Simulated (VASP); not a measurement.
# K2MgS2 (I4/mmm) in VASP: a series of runs

Runs on K2MgS2. Level: RPBE. Tasks: single point, relaxation of cell and atoms.

Program: VASP 6.6.1. These are calculated values, not measurements. Logs are shortened: lines on timing, memory, paths and dates and some standing lists are left out, and cuts for length are marked.

### 1 The cell of the first run

The structure is tetragonal, space group I4/mmm (No. 139). The conventional cell has a = 4.716 Å, b = 4.716 Å, c = 16.834 Å, α = 90.00°, β = 90.00°, γ = 90.00°. Within 4.4 Å of K (site symmetry 4mm) lie 5 S at 3.32 to 3.38 Å and 4 K at 4.33 Å and 4 Mg at 4.37 Å. S (site symmetry 4mm) has 1 Mg at 2.27 Å within 3.0 Å. Within 3.0 Å of Mg (site symmetry 4/mmm) lie 2 S at 2.27 Å.

### 2 Single point, RPBE

Contents of INCAR:

```
  PREC = Accurate
  ENCUT = 520
  EDIFF = 1E-6
  ISMEAR = -1
  SIGMA = 0.05
  LREAL = F
  LASPH = T
  NELM = 80
  ALGO = Normal
  ISIF = 2
  LWAVE = F
  LCHARG = F
  GGA = RP
  NBANDS = 24
```

Contents of KPOINTS:

```
Automatic mesh
0
Gamma
  7 7 7
```

Contents of POSCAR:

```
K2MgS2
1.0
   -2.3580579311      2.3580579311      8.4169675257
    2.3580579311     -2.3580579311      8.4169675257
    2.3580579311      2.3580579311     -8.4169675257
K S Mg
2 2 1
Direct
    0.3321748668      0.3321748668      0.0000000000
    0.6678251332      0.6678251332      0.0000000000
    0.1349697770      0.1349697770      0.0000000000
    0.8650302230      0.8650302230      0.0000000000
    0.0000000000      0.0000000000      0.0000000000
```

Potentials or basis: VASP PAW PBE potentials, release 64 (K_sv, S, Mg).

The run is started by

```bash
$ cat potpaw_PBE.64/K_sv/POTCAR potpaw_PBE.64/S/POTCAR potpaw_PBE.64/Mg/POTCAR > POTCAR
$ mpirun -np 1 vasp_std > vasp.out
```

OUTCAR:

```text
PREC = Accurate
   ENCUT = 520
   EDIFF = 1E-6
   ISMEAR = -1
   LREAL = F
   LASPH = T
   NELM = 80
   ISIF = 2
   GGA = RP

 ion  position               nearest neighbor table
   1  0.332  0.332  0.000-
   2  0.668  0.668  0.000-
   3  0.135  0.135  0.000-   5 2.27
   4  0.865  0.865  0.000-   5 2.27
   5  0.000  0.000  0.000-   3 2.27   4 2.27

  LATTYP: Found a body centered tetragonal cell.
 ALAT       =     4.7161158622
 C/A-ratio  =     3.5694490007

  Lattice vectors:

 A1 = (  -2.3580579311,   2.3580579311,   8.4169675257)
 A2 = (   2.3580579311,  -2.3580579311,   8.4169675257)
 A3 = (   2.3580579311,   2.3580579311,  -8.4169675257)

Analysis of symmetry for initial positions (statically):
=====================================================================
 Subroutine PRICEL returns:
 Original cell was already a primitive cell.

 Routine SETGRP: Setting up the symmetry group for a
 body centered tetragonal supercell.

 Subroutine GETGRP returns: Found 16 space group operations
 (whereof 16 operations were pure point group operations)
 out of a pool of 16 trial point group operations.

The static configuration has the point symmetry D_4h.

Analysis of symmetry for dynamics (positions and initial velocities):
=====================================================================
 Subroutine PRICEL returns:
 Original cell was already a primitive cell.

 Routine SETGRP: Setting up the symmetry group for a
 body centered tetragonal supercell.

 Subroutine GETGRP returns: Found 16 space group operations
 (whereof 16 operations were pure point group operations)
 out of a pool of 16 trial point group operations.

The dynamic configuration has the point symmetry D_4h.

 Subroutine INISYM returns: Found 16 space group operations
 (whereof 16 operations are pure point group operations),
 and found     1 'primitive' translations

----------------------------------------------------------------------------------------

                                     Primitive cell

  volume of cell :     187.2081

  direct lattice vectors                    reciprocal lattice vectors
    -2.358057931  2.358057931  8.416967526     0.000000000  0.212038896  0.059403817
     2.358057931 -2.358057931  8.416967526     0.212038896  0.000000000  0.059403817
     2.358057931  2.358057931 -8.416967526     0.212038896  0.212038896  0.000000000

  length of vectors
     9.053519578  9.053519578  9.053519578     0.220202877  0.220202877  0.299868282

  position of ions in fractional coordinates (direct lattice)
     0.332174867  0.332174867  0.000000000
     0.667825133  0.667825133  0.000000000
     0.134969777  0.134969777  0.000000000
     0.865030223  0.865030223  0.000000000
     0.000000000  0.000000000  0.000000000

  ion indices of the primitive-cell ions
   primitive index   ion index
                 1           1
                 2           2
                 3           3
                 4           4
                 5           5

----------------------------------------------------------------------------------------

 KPOINTS: Automatic mesh

Automatic generation of k-mesh.
 Grid dimensions read from file:
 generate k-points for:    7    7    7

 Generating k-lattice:

  Cartesian coordinates                     Fractional coordinates (reciprocal lattice)
     0.000000000  0.030291271  0.008486260     0.142857143  0.000000000  0.000000000
     0.030291271  0.000000000  0.008486260     0.000000000  0.142857143  0.000000000
     0.030291271  0.030291271  0.000000000     0.000000000  0.000000000  0.142857143

  Length of vectors
     0.031457554  0.031457554  0.042838326

  Shift w.r.t. Gamma in fractional coordinates (k-lattice)
     0.000000000  0.000000000  0.000000000

 Subroutine IBZKPT returns following result:
 ===========================================

 Found     40 irreducible k-points:

 Following reciprocal coordinates:
            Coordinates               Weight
  0.000000  0.000000  0.000000      1.000000
  0.142857  0.000000 -0.000000      8.000000
  0.285714  0.000000  0.000000      8.000000
  0.428571  0.000000 -0.000000      8.000000
  0.142857  0.142857 -0.000000      8.000000
  0.285714  0.142857 -0.000000     16.000000
[... 16 lines left out ...]
 -0.142857  0.285714  0.142857      8.000000
 -0.428571  0.428571  0.142857      8.000000
 [... further k-points ...]
   k-points           NKPTS =     40   k-points in BZ     NKDIM =     40   number of bands    NBANDS=     24
   number of dos      NEDOS =    301   number of ions     NIONS =      5
   total plane-waves  NPLWV = 343000
   dimension x,y,z NGX =    70 NGY =   70 NGZ =   70
   dimension x,y,z NGXF=   140 NGYF=  140 NGZF=  140
   ions per type =               2   2   1
   NGX,Y,Z   is equivalent  to a cutoff of  12.85, 12.85, 12.85 a.u.
   NGXF,Y,Z  is equivalent  to a cutoff of  25.71, 25.71, 25.71 a.u.
 SYSTEM =  unknown system
   PREC   = accura    normal or accurate (medium, high low for compatibility)
   ISTART =      0    job   : 0-new  1-cont  2-samecut
   ICHARG =      2    charge: 1-file 2-atom 10-const
   ISPIN  =      1    spin polarized calculation?
   LNONCOLLINEAR =      F non collinear calculations
   LSORBIT =      F    spin-orbit coupling
   LASPH  =      T    aspherical Exc in radial PAW
   ENCUT  =  520.0 eV  38.22 Ry    6.18 a.u.  16.83 16.83 16.83*2*pi/ulx,y,z
   NELM   =     80;   NELMIN=  2; NELMDL= -5     # of ELM steps
   EDIFF  = 0.1E-05   stopping-criterion for ELM
   LREAL  =      F    real-space projection
   EDIFFG = 0.1E-04   stopping-criterion for IOM
   NSW    =      0    number of steps for IOM
   IBRION =     -1    ionic relax: 0-MD 1-quasi-New 2-CG
   NFREE  =      0    steps in history (QN), initial steepest desc. (CG)
   ISIF   =      2    stress and relaxation
   ISYM   =      2    0-nonsym 1-usesym 2-fastsym
   POTIM  = 0.5000    time-step for ionic-motion
   TEBEG  =    0.0;   TEEND  =   0.0 temperature during run
   PSTRESS=    0.0 pullay stress
   NELECT =      32.0000    total number of electrons
   NUPDOWN=      -1.0000    fix difference up-down
   EMIN   =  10.00;   EMAX   =-10.00  energy-range for DOS
   EFERMI =   0.00;   METHOD = LEGACY
   ISMEAR =    -1;   SIGMA  =   0.05  broadening in eV -4-tet -1-fermi 0-gaus
   EFERMI_NEDOS =   21; number of points for ismear=-14 and -15
   IALGO  =     38    algorithm
   IMIX   =      4    mixing-type and parameters
     AMIX     =   0.40;   BMIX     =  1.00
     AMIX_MAG =   1.60;   BMIX_MAG =  1.00
  volume/ion in A,a.u.               =      37.44       252.67
  Fermi-wavevector in a.u.,A,eV,Ry     =   0.908552  1.716915 11.231166  0.825467
  Thomas-Fermi vector in A             =   2.032492
   LORBIT       =      0    0 simple, 1 ext, 2 COOP (PROOUT), +10 PAW based schemes
   GGA     = RP    functional components
   LHFCALC =     F    Hartree Fock is set to
   AEXX    =    0.0000 exact exchange contribution
   IVDW    =     0    specifies the selected vdW correction
   LEPSILON=     F    determine dielectric tensor
   LRPA    =     F    only Hartree local field effects (RPA)
 non-spin polarized calculation
  energy-cutoff  :      520.00
  volume of cell :      187.21
 maximum number of plane-waves:      5084
 NGX is ok and might be reduce to    70
   NGX = 33   NGY = 33   NGZ = 33

 number of electron      32.0000001 magnetization

 Free energy of the ion-electron system (eV)
  ---------------------------------------------------
  ext. energy  EPLUGINS =         0.00000000
  ---------------------------------------------------
  free energy    TOTEN  =       -16.10496719 eV

  energy without entropy =      -16.10496719  energy(sigma->0) =      -16.10496719

 E-fermi :   0.3280     XC(G=0):  -6.4835

 val. band max:       -0.6463342646   @ k =  -0.4286  -0.4286   0.4286
 cond. band min:       1.1354654873   @ k =   0.0000   0.0000   0.0000
 fundamental gap:      1.7817997519
 Fermi energy:         0.3279758068

 k-point     1 :       0.0000    0.0000    0.0000
  band No.  band energies     occupation
      1     -29.8699      2.00000
      2     -29.8622      2.00000
      3     -13.4152      2.00000
      4     -13.3766      2.00000
      5     -13.2862      2.00000
      6     -13.2862      2.00000
[... 16 lines left out ...]
     23       5.5246      0.00000
     24       6.4052      0.00000

 k-point     2 :       0.1429    0.0000   -0.0000
  band No.  band energies     occupation
      1     -29.8693      2.00000
      2     -29.8624      2.00000
      3     -13.4140      2.00000
      4     -13.3843      2.00000
      5     -13.2915      2.00000
      6     -13.2833      2.00000
[... 16 lines left out ...]
     23       5.7143      0.00000
     24       6.2759      0.00000

 k-point     3 :       0.2857    0.0000    0.0000
  band No.  band energies     occupation
      1     -29.8677      2.00000
      2     -29.8629      2.00000
      3     -13.4136      2.00000
      4     -13.4024      2.00000
      5     -13.3025      2.00000
      6     -13.2962      2.00000
[... 16 lines left out ...]
     23       6.0244      0.00000
     24       6.3619      0.00000

 k-point     4 :       0.4286    0.0000   -0.0000
  band No.  band energies     occupation
      1     -29.8657      2.00000
      2     -29.8640      2.00000
      3     -13.4179      2.00000
      4     -13.4168      2.00000
      5     -13.3135      2.00000
      6     -13.3121      2.00000
[... 16 lines left out ...]
     23       6.2269      0.00000
     24       6.6975      0.00000

 k-point     5 :       0.1429    0.1429   -0.0000
  band No.  band energies     occupation
      1     -29.8687      2.00000
      2     -29.8625      2.00000
      3     -13.4125      2.00000
      4     -13.3885      2.00000
      5     -13.2939      2.00000
      6     -13.2850      2.00000
[... 16 lines left out ...]
     23       5.9347      0.00000
     24       6.4353      0.00000

 k-point     6 :       0.2857    0.1429   -0.0000
  band No.  band energies     occupation
      1     -29.8672      2.00000
      2     -29.8629      2.00000
      3     -13.4110      2.00000
      4     -13.3999      2.00000
      5     -13.3042      2.00000
      6     -13.2977      2.00000
[... 16 lines left out ...]
     23       6.3618      0.00000
     24       6.4724      0.00000
[... 379 lines left out ...]
 k-point    21 :       0.4286    0.2857    0.1429
  band No.  band energies     occupation
      1     -29.8639      2.00000
      2     -29.8635      2.00000
      3     -13.3911      2.00000
      4     -13.3868      2.00000
      5     -13.3249      2.00000
      6     -13.3239      2.00000
[... 16 lines left out ...]
     23       6.0589      0.00000
     24       6.9585      0.00000

 k-point    22 :      -0.2857    0.2857    0.1429
  band No.  band energies     occupation
      1     -29.8654      2.00000
      2     -29.8638      2.00000
      3     -13.4135      2.00000
      4     -13.4092      2.00000
      5     -13.3140      2.00000
      6     -13.3125      2.00000
[... 16 lines left out ...]
     23       6.5554      0.00000
     24       6.6193      0.00000

 k-point    23 :      -0.1429    0.2857    0.1429
  band No.  band energies     occupation
      1     -29.8657      2.00000
      2     -29.8640      2.00000
      3     -13.4185      2.00000
      4     -13.4159      2.00000
      5     -13.3141      2.00000
      6     -13.3116      2.00000
[... 16 lines left out ...]
     23       6.3639      0.00000
     24       6.6293      0.00000

 k-point    24 :      -0.4286    0.4286    0.1429
  band No.  band energies     occupation
      1     -29.8646      2.00000
      2     -29.8636      2.00000
      3     -13.3997      2.00000
      4     -13.3978      2.00000
      5     -13.3183      2.00000
      6     -13.3159      2.00000
[... 16 lines left out ...]
     23       6.0639      0.00000
     24       6.9810      0.00000

 [... further k-points ...]

------------------------ aborting loop because EDIFF is reached ----------------------------------------

  FORCE on cell =-STRESS in cart. coord.  units (eV):
  Direction    XX          YY          ZZ          XY          YZ          ZX
  --------------------------------------------------------------------------------------
  -------------------------------------------------------------------------------------
  Total       -0.0033777     -0.0033777     -0.1005584      0.0000000     -0.0000000      0.0000000
  in kB       -0.0289072     -0.0289072     -0.8606060      0.0000000     -0.0000000      0.0000000
  external PRESSURE =      -0.3061401 kB  Pullay stress =       0.0000000 kB

 VOLUME and BASIS-vectors are now :
 -----------------------------------------------------------------------------
  energy-cutoff  :      520.00
  volume of cell :      187.21
      direct lattice vectors                 reciprocal lattice vectors
    -2.358057931  2.358057931  8.416967526     0.000000000  0.212038896  0.059403817
     2.358057931 -2.358057931  8.416967526     0.212038896  0.000000000  0.059403817
     2.358057931  2.358057931 -8.416967526     0.212038896  0.212038896  0.000000000

 POSITION                                       TOTAL-FORCE (eV/Angst)
 -----------------------------------------------------------------------------------
      0.00000      0.00000      5.59181         0.000000      0.000000      0.003481
      0.00000      0.00000     11.24212         0.000000      0.000000     -0.003481
      0.00000      0.00000      2.27207        -0.000000     -0.000000     -0.019912
      0.00000      0.00000     14.56186         0.000000      0.000000      0.019912
      0.00000      0.00000      0.00000         0.000000      0.000000      0.000000
 -----------------------------------------------------------------------------------
    total drift:                               -0.000000     -0.000000     -0.000000

  FREE ENERGIE OF THE ION-ELECTRON SYSTEM (eV)
  ---------------------------------------------------
  free  energy   TOTEN  =       -16.1049671882 eV

  energy  without entropy=      -16.1049671867  energy(sigma->0) =      -16.10496719
```

Run time: 6.5 min. Hardware: 1 thread of Intel Xeon 6975P-C (Granite Rapids), shared host; peak memory 0.8 GiB.

Results:

```yaml
Free_energy: -16.1050 eV
Pressure: 0.0 GPa
Largest_force: 0.020 eV/Å
Band_gap_on_the_k_mesh: 1.78 eV (least direct gap 1.82 eV)
```

Forces on the atoms (eV/Å):
```
K    0.000  0.000  0.003
K    0.000  0.000 -0.003
S    0.000  0.000 -0.020
S    0.000  0.000  0.020
Mg   0.000  0.000  0.000
```

Stress tensor (GPa, compression positive):
```
 0.00  0.00  0.00
 0.00  0.00  0.00
 0.00  0.00 -0.09
```

Caveat: the PAW data sets were made with another functional, which shifts forces and pressure a little.

[end of part 1 of 2]
